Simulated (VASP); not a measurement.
# GdMg2 (Fd-3m) in VASP: a series of runs

The runs below take GdMg2 through single point, with r2SCAN.

Everything below comes from runs of VASP 6.6.1. Logs are shortened: lines on timing, memory, paths and dates and some standing lists are left out, and cuts for length are marked.

### 1 The cell of the first run

The structure is cubic, space group Fd-3m (No. 227). Conventional cell: a = 8.405 Å, b = 8.405 Å, c = 8.405 Å, α = 90.00°, β = 90.00°, γ = 90.00°. Within 4.6 Å of Gd (site symmetry -43m) lie 12 Mg at 3.48 Å and 4 Gd at 3.64 Å. Mg (site symmetry -3m) has 6 Mg at 2.97 Å and 6 Gd at 3.48 Å within 3.9 Å.

### 2 Single point, r2SCAN, collinear spin, antiferromagnetic start

Input file POSCAR:

```
GdMg2
1.0
    0.0000000000      4.2025283724      4.2025283724
    4.2025283724      0.0000000000      4.2025283724
    4.2025283724      4.2025283724      0.0000000000
Gd Mg
2 4
Direct
    0.0000000000      0.0000000000      0.0000000000
    0.2500000000      0.2500000000      0.2500000000
    0.6250000000      0.6250000000      0.6250000000
    0.1250000000      0.6250000000      0.6250000000
    0.6250000000      0.6250000000      0.1250000000
    0.6250000000      0.1250000000      0.6250000000
```

Input file INCAR.step1:

```
SYSTEM = GdMg2
  PREC = Accurate
  ENCUT = 520
  ISMEAR = -1
  SIGMA = 0.05
  LREAL = .False.
  LASPH = .True.
  NELM = 150
  ISPIN = 2
  MAGMOM = 4.9 -4.9 0 0 0 0
  LMAXMIX = 6
  NBANDS = 35
  GGA = PE
  ALGO = Normal
  EDIFF = 1E-4
  LWAVE = .True.
  LCHARG = .False.
```

Input file INCAR.step2:

```
SYSTEM = GdMg2
  PREC = Accurate
  ENCUT = 520
  EDIFF = 1E-6
  ISMEAR = -1
  SIGMA = 0.05
  LREAL = .False.
  LASPH = .True.
  NELM = 150
  ALGO = Normal
  ISIF = 2
  LWAVE = .False.
  LCHARG = .False.
  ISPIN = 2
  MAGMOM = 4.9 -4.9 0 0 0 0
  LORBIT = 11
  LMAXMIX = 6
  METAGGA = R2SCAN
  LMIXTAU = .True.
  NBANDS = 35
  ISTART = 1
```

Input file KPOINTS:

```
Automatic mesh
0
Gamma
  5 5 5
  0 0 0
```

Potentials or basis: VASP PAW PBE potentials, release 64 (Gd, Mg).

The run is started by

```sh
> cat potpaw_PBE.64/Gd/POTCAR potpaw_PBE.64/Mg/POTCAR > POTCAR
> cp INCAR.step1 INCAR
> mpirun -np 1 vasp_std > vasp.out
> cp INCAR.step2 INCAR
> mpirun -np 1 vasp_std > vasp.out
```

OUTCAR:

```text
SYSTEM = GdMg2
   PREC = Accurate
   ENCUT = 520
   EDIFF = 1E-6
   ISMEAR = -1
   LREAL = .False.
   LASPH = .True.
   NELM = 150
   ISIF = 2
   ISPIN = 2
   LORBIT = 11
   METAGGA = R2SCAN
   ISTART = 1

 ion  position               nearest neighbor table
   1  0.000  0.000  0.000-   3 3.48   5 3.48   6 3.48   3 3.48   4 3.48   5 3.48   3 3.48   4 3.48
                             6 3.48   4 3.48   5 3.48   6 3.48
   2  0.250  0.250  0.250-   4 3.48   5 3.48   6 3.48   3 3.48   4 3.48   6 3.48   3 3.48   4 3.48
                             5 3.48   3 3.48   5 3.48   6 3.48
   3  0.625  0.625  0.625-   4 2.97   5 2.97   6 2.97   5 2.97   6 2.97   4 2.97   1 3.48   2 3.48
                             1 3.48   2 3.48   1 3.48   2 3.48
   4  0.125  0.625  0.625-   3 2.97   5 2.97   6 2.97   3 2.97   5 2.97   6 2.97   2 3.48   1 3.48
                             1 3.48   2 3.48   2 3.48   1 3.48
   5  0.625  0.625  0.125-   3 2.97   3 2.97   4 2.97   6 2.97   6 2.97   4 2.97   1 3.48   2 3.48
                             1 3.48   2 3.48   1 3.48   2 3.48
   6  0.625  0.125  0.625-   3 2.97   5 2.97   3 2.97   4 2.97   5 2.97   4 2.97   2 3.48   1 3.48
                             2 3.48   2 3.48   1 3.48   1 3.48

  LATTYP: Found a face centered cubic cell.
 ALAT       =     8.4050567448

  Lattice vectors:

 A1 = (   0.0000000000,   4.2025283724,   4.2025283724)
 A2 = (   4.2025283724,   0.0000000000,   4.2025283724)
 A3 = (   4.2025283724,   4.2025283724,   0.0000000000)

Analysis of symmetry for initial positions (statically):
=====================================================================
 Subroutine PRICEL returns:
 Original cell was already a primitive cell.

 Routine SETGRP: Setting up the symmetry group for a
 face centered cubic supercell.

 Subroutine GETGRP returns: Found 48 space group operations
 (whereof 24 operations were pure point group operations)
 out of a pool of 48 trial point group operations.

The static configuration has the point symmetry T_d .
 The point group associated with its full space group is O_h .

Analysis of symmetry for dynamics (positions and initial velocities):
=====================================================================
 Subroutine PRICEL returns:
 Original cell was already a primitive cell.

 Routine SETGRP: Setting up the symmetry group for a
 face centered cubic supercell.

 Subroutine GETGRP returns: Found 48 space group operations
 (whereof 24 operations were pure point group operations)
 out of a pool of 48 trial point group operations.

The dynamic configuration has the point symmetry T_d .
 The point group associated with its full space group is O_h .

Analysis of structural, dynamic, and magnetic symmetry:
=====================================================================
 Subroutine PRICEL returns:
 Original cell was already a primitive cell.

 Routine SETGRP: Setting up the symmetry group for a
 face centered cubic supercell.

 Subroutine GETGRP returns: Found 48 space group operations
 (whereof 24 operations were pure point group operations)
 out of a pool of 48 trial point group operations.

The overall configuration has the point symmetry T_d .
 The point group associated with its full space group is O_h .

 Subroutine INISYM returns: Found 48 space group operations
 (whereof 24 operations are pure point group operations),
 and found     1 'primitive' translations

----------------------------------------------------------------------------------------

                                     Primitive cell

  volume of cell :     148.4438

  direct lattice vectors                    reciprocal lattice vectors
     0.000000000  4.202528372  4.202528372    -0.118975996  0.118975996  0.118975996
     4.202528372  0.000000000  4.202528372     0.118975996 -0.118975996  0.118975996
     4.202528372  4.202528372  0.000000000     0.118975996  0.118975996 -0.118975996

  length of vectors
     5.943272621  5.943272621  5.943272621     0.206072470  0.206072470  0.206072470

  position of ions in fractional coordinates (direct lattice)
     0.000000000  0.000000000  0.000000000
     0.250000000  0.250000000  0.250000000
     0.625000000  0.625000000  0.625000000
     0.125000000  0.625000000  0.625000000
     0.625000000  0.625000000  0.125000000
     0.625000000  0.125000000  0.625000000

  ion indices of the primitive-cell ions
[... 51 lines left out ...]
   ions per type =               2   4
   NGX,Y,Z   is equivalent  to a cutoff of  13.43, 13.43, 13.43 a.u.
   NGXF,Y,Z  is equivalent  to a cutoff of  26.85, 26.85, 26.85 a.u.
 SYSTEM =  GdMg2
   PREC   = accura    normal or accurate (medium, high low for compatibility)
   ISTART =      1    job   : 0-new  1-cont  2-samecut
   ICHARG =      0    charge: 1-file 2-atom 10-const
   ISPIN  =      2    spin polarized calculation?
   LNONCOLLINEAR =      F non collinear calculations
   LSORBIT =      F    spin-orbit coupling
   LASPH  =      T    aspherical Exc in radial PAW
   ENCUT  =  520.0 eV  38.22 Ry    6.18 a.u.  11.05 11.05 11.05*2*pi/ulx,y,z
   NELM   =    150;   NELMIN=  2; NELMDL=  0     # of ELM steps
   EDIFF  = 0.1E-05   stopping-criterion for ELM
   LREAL  =      F    real-space projection
   EDIFFG = 0.1E-04   stopping-criterion for IOM
   NSW    =      0    number of steps for IOM
   IBRION =     -1    ionic relax: 0-MD 1-quasi-New 2-CG
   NFREE  =      0    steps in history (QN), initial steepest desc. (CG)
   ISIF   =      2    stress and relaxation
   ISYM   =      2    0-nonsym 1-usesym 2-fastsym
   POTIM  = 0.5000    time-step for ionic-motion
   TEBEG  =    0.0;   TEEND  =   0.0 temperature during run
   PSTRESS=    0.0 pullay stress
   NELECT =      44.0000    total number of electrons
   NUPDOWN=      -1.0000    fix difference up-down
   EMIN   =  10.00;   EMAX   =-10.00  energy-range for DOS
   EFERMI =   0.00;   METHOD = LEGACY
   ISMEAR =    -1;   SIGMA  =   0.05  broadening in eV -4-tet -1-fermi 0-gaus
   EFERMI_NEDOS =   21; number of points for ismear=-14 and -15
   IALGO  =     38    algorithm
   IMIX   =      4    mixing-type and parameters
     AMIX     =   0.40;   BMIX     =  1.00
     AMIX_MAG =   1.60;   BMIX_MAG =  1.00
  volume/ion in A,a.u.               =      24.74       166.96
  Fermi-wavevector in a.u.,A,eV,Ry     =   1.091537  2.062706 16.210698  1.191453
  Thomas-Fermi vector in A             =   2.227784
   LORBIT       =     11    0 simple, 1 ext, 2 COOP (PROOUT), +10 PAW based schemes
   METAGGA = R2SCAN    functional components
   LHFCALC =     F    Hartree Fock is set to
   AEXX    =    0.0000 exact exchange contribution
   IVDW    =     0    specifies the selected vdW correction
   LEPSILON=     F    determine dielectric tensor
   LRPA    =     F    only Hartree local field effects (RPA)
 spin polarized calculation
  energy-cutoff  :      520.00
  volume of cell :      148.44
 maximum number of plane-waves:      4015
 NGX is ok and might be reduce to    48
   NGX = 23   NGY = 23   NGZ = 23

 number of electron      43.9999997 magnetization       0.0000000

 number of electron      43.9999997 magnetization      -0.0000000

 Free energy of the ion-electron system (eV)
  ---------------------------------------------------
  ext. energy  EPLUGINS =         0.00000000
  ---------------------------------------------------
  free energy    TOTEN  =       -99.22395581 eV

  energy without entropy =      -99.17427621  energy(sigma->0) =      -99.19911601

 E-fermi :   2.9746     XC(G=0):  -9.9396

 val. band max:        2.9700952102   @ k =  -0.4000   0.4000   0.2000
 cond. band min:       2.9966506242   @ k =   0.2000   0.2000   0.0000
 fundamental gap:      0.0265554140
 Fermi energy:         2.9746400404

 spin component 1

 k-point     1 :       0.0000    0.0000    0.0000
  band No.  band energies     occupation
      1     -44.3646      1.00000
      2     -40.4796      1.00000
      3     -21.0466      1.00000
      4     -21.0466      1.00000
      5     -21.0466      1.00000
      6     -18.3059      1.00000
[... 359 lines left out ...]
     33       4.6659      0.00000
     34       5.2558      0.00000
 Fermi energy:         2.9746400404

 spin component 2

 k-point     1 :       0.0000    0.0000    0.0000
  band No.  band energies     occupation
      1     -44.3646      1.00000
      2     -40.4796      1.00000
      3     -21.0466      1.00000
      4     -21.0466      1.00000
      5     -21.0466      1.00000
      6     -18.3059      1.00000
[... 359 lines left out ...]
     33       4.6659      0.00000
     34       5.2558      0.00000
 [bands above 34 left out]

------------------------ aborting loop because EDIFF is reached ----------------------------------------

  FORCE on cell =-STRESS in cart. coord.  units (eV):
  Direction    XX          YY          ZZ          XY          YZ          ZX
  --------------------------------------------------------------------------------------
  -------------------------------------------------------------------------------------
  Total        2.3833053      2.3833053      2.3833053      0.0000000      0.0000000      0.0000000
  in kB       25.7233955     25.7233955     25.7233955      0.0000000      0.0000000      0.0000000
  external PRESSURE =      25.7233955 kB  Pullay stress =       0.0000000 kB

 VOLUME and BASIS-vectors are now :
 -----------------------------------------------------------------------------
  energy-cutoff  :      520.00
  volume of cell :      148.44
      direct lattice vectors                 reciprocal lattice vectors
     0.000000000  4.202528372  4.202528372    -0.118975996  0.118975996  0.118975996
     4.202528372  0.000000000  4.202528372     0.118975996 -0.118975996  0.118975996
     4.202528372  4.202528372  0.000000000     0.118975996  0.118975996 -0.118975996

 POSITION                                       TOTAL-FORCE (eV/Angst)
 -----------------------------------------------------------------------------------
      0.00000      0.00000      0.00000        -0.000000      0.000000     -0.000000
      2.10126      2.10126      2.10126         0.000000     -0.000000      0.000000
      5.25316      5.25316      5.25316        -0.000000      0.000000     -0.000000
      5.25316      3.15190      3.15190        -0.000000      0.000000     -0.000000
      3.15190      3.15190      5.25316        -0.000000      0.000000     -0.000000
      3.15190      5.25316      3.15190        -0.000000      0.000000     -0.000000
 -----------------------------------------------------------------------------------
    total drift:                               -0.000000      0.000000     -0.000000

  FREE ENERGIE OF THE ION-ELECTRON SYSTEM (eV)
  ---------------------------------------------------
  free  energy   TOTEN  =       -99.2239558073 eV

  energy  without entropy=      -99.1742762064  energy(sigma->0) =      -99.19911601

 total charge

# of ion       s       p       d       f       tot
--------------------------------------------------
    1        2.058   5.614   0.547   6.954  15.173
    2        2.058   5.614   0.547   6.954  15.173
    3        0.210   0.160   0.011   0.000   0.382
    4        0.210   0.160   0.011   0.000   0.382
    5        0.210   0.160   0.011   0.000   0.382
    6        0.210   0.160   0.011   0.000   0.382
--------------------------------------------------
tot          4.958  11.869   1.139  13.909  31.875

 magnetization (x)

# of ion       s       p       d       f       tot
--------------------------------------------------
    1        0.006  -0.122   0.228   6.870   6.983
    2       -0.006   0.122  -0.228  -6.870  -6.983
    3        0.000   0.000   0.000   0.000   0.000
    4        0.000   0.000   0.000   0.000   0.000
    5        0.000   0.000   0.000   0.000   0.000
    6        0.000   0.000   0.000   0.000   0.000
--------------------------------------------------
tot          0.000  -0.000  -0.000   0.000   0.000
```

Wall time 26 min (1 thread of Intel Xeon 6975P-C (Granite Rapids), shared host); peak memory 0.49 GiB.

What came out:

```
Free energy                                           : -99.2240 eV
Pressure                                              : 2.6 GPa
Band gap on the k mesh                                : zero (filled and empty bands overlap)
Net moment                                            : 0.00 μB per cell
Site moments                                          : Gd +6.98, -6.98; Mg +0.00 μB
Valence electrons inside the program's atomic spheres : Gd 15.17; Mg 0.38
```

Levels at points of the mesh, in eV from the Fermi level:
Spin up:
```csv
k point,band 19,band 20,band 21,band 22,band 23,band 24,band 25,band 26
"(0.00, 0.00, 0.00)",-1.01,-1.00,-1.00,-1.00,-0.63,-0.63,-0.63,1.17
```
Spin down:
| k point | band 19 | band 20 | band 21 | band 22 | band 23 | band 24 | band 25 | band 26 |
| --- | --- | --- | --- | --- | --- | --- | --- | --- |
| (0.00, 0.00, 0.00) | -1.01 | -1.00 | -1.00 | -1.00 | -0.63 | -0.63 | -0.63 | 1.17 |

Caveat: the antiferromagnetic order is the one typed at the start, and another may lie lower; the PAW data sets were made with another functional, which shifts forces and pressure a little; spin-orbit coupling is left out, which moves the levels of the heavy elements; semilocal functionals describe open f shells poorly, which spoils levels, moments and volumes. The state reached can hang on the start; a lower one may exist.

### 3 Single point, r2SCAN, collinear spin, antiferromagnetic start

This run uses another cell than the first one, of 25.52 Å³/atom.

POSCAR: that of step 2 with these lines changed.

```diff
@@ -2,5 +2,5 @@
 1.0
-    0.0000000000      4.2025283724      4.2025283724
-    4.2025283724      0.0000000000      4.2025283724
-    4.2025283724      4.2025283724      0.0000000000
+    0.0000000000      4.2463078603      4.2463078603
+    4.2463078603      0.0000000000      4.2463078603
+    4.2463078603      4.2463078603      0.0000000000
 Gd Mg
```

Input file INCAR.step1:

```
SYSTEM = GdMg2
PREC = Accurate
ENCUT = 520
ISMEAR = -1
SIGMA = 0.05
LREAL = .False.
LASPH = .True.
NELM = 150
ISPIN = 2
MAGMOM = 4.9 -4.9 0 0 0 0
LMAXMIX = 6
NBANDS = 35
GGA = PE
ALGO = Normal
EDIFF = 1E-4
LWAVE = .True.
LCHARG = .False.
```

Input file INCAR.step2:

```
SYSTEM = GdMg2
PREC = Accurate
ENCUT = 520
EDIFF = 1E-7
ISMEAR = -1
SIGMA = 0.05
LREAL = .False.
LASPH = .True.
NELM = 150
ALGO = Normal
ISIF = 2
LWAVE = .False.
LCHARG = .False.
ISPIN = 2
MAGMOM = 4.9 -4.9 0 0 0 0
LORBIT = 11
LMAXMIX = 6
METAGGA = R2SCAN
LMIXTAU = .True.
NBANDS = 35
ISTART = 1
```

Input file KPOINTS:

```
regular mesh
0
Gamma
  5 5 5
  0 0 0
```

Potentials or basis: VASP PAW PBE potentials, release 64 (Gd, Mg).

The run is started by

```sh
> cat potpaw_PBE.64/Gd/POTCAR potpaw_PBE.64/Mg/POTCAR > POTCAR
> cp INCAR.step1 INCAR
> mpirun -np 1 vasp_std > vasp.out
> cp INCAR.step2 INCAR
> mpirun -np 1 vasp_std > vasp.out
```

Run time: 22 min. Hardware: 1 thread of Intel Xeon 6975P-C (Granite Rapids), shared host; peak memory 0.5 GiB.

The run converged. Its results:

- Free energy: -99.2779 eV
- Pressure: 1.1 GPa
- Band gap on the k mesh: zero (filled and empty bands overlap)
- Net moment: 0.00 μB per cell
- Site moments: Gd +6.98, -6.98; Mg +0.00 μB
- Valence electrons inside the program's atomic spheres: Gd 15.16; Mg 0.37

Levels at points of the mesh, in eV from the Fermi level:
Spin up:
```
           k point  band 18  band 19  band 20  band 21  band 22  band 23  band 24  band 25  band 26  band 27
(0.00, 0.00, 0.00)    -0.98    -0.98    -0.98    -0.96    -0.96    -0.62    -0.62    -0.62     1.11     1.28
```
Spin down:
```
           k point  band 20  band 21  band 22  band 23  band 24  band 25
(0.00, 0.00, 0.00)    -0.98    -0.96    -0.96    -0.62    -0.62    -0.62
```

Caveat: the antiferromagnetic order is the one typed at the start, and another may lie lower; the PAW data sets were made with another functional, which shifts forces and pressure a little; spin-orbit coupling is left out, which moves the levels of the heavy elements; semilocal functionals describe open f shells poorly, which spoils levels, moments and volumes.

(Part 1 of 2 ends here.)

The gap in the log of VASP goes by the Fermi energy; the results here count the filled bands.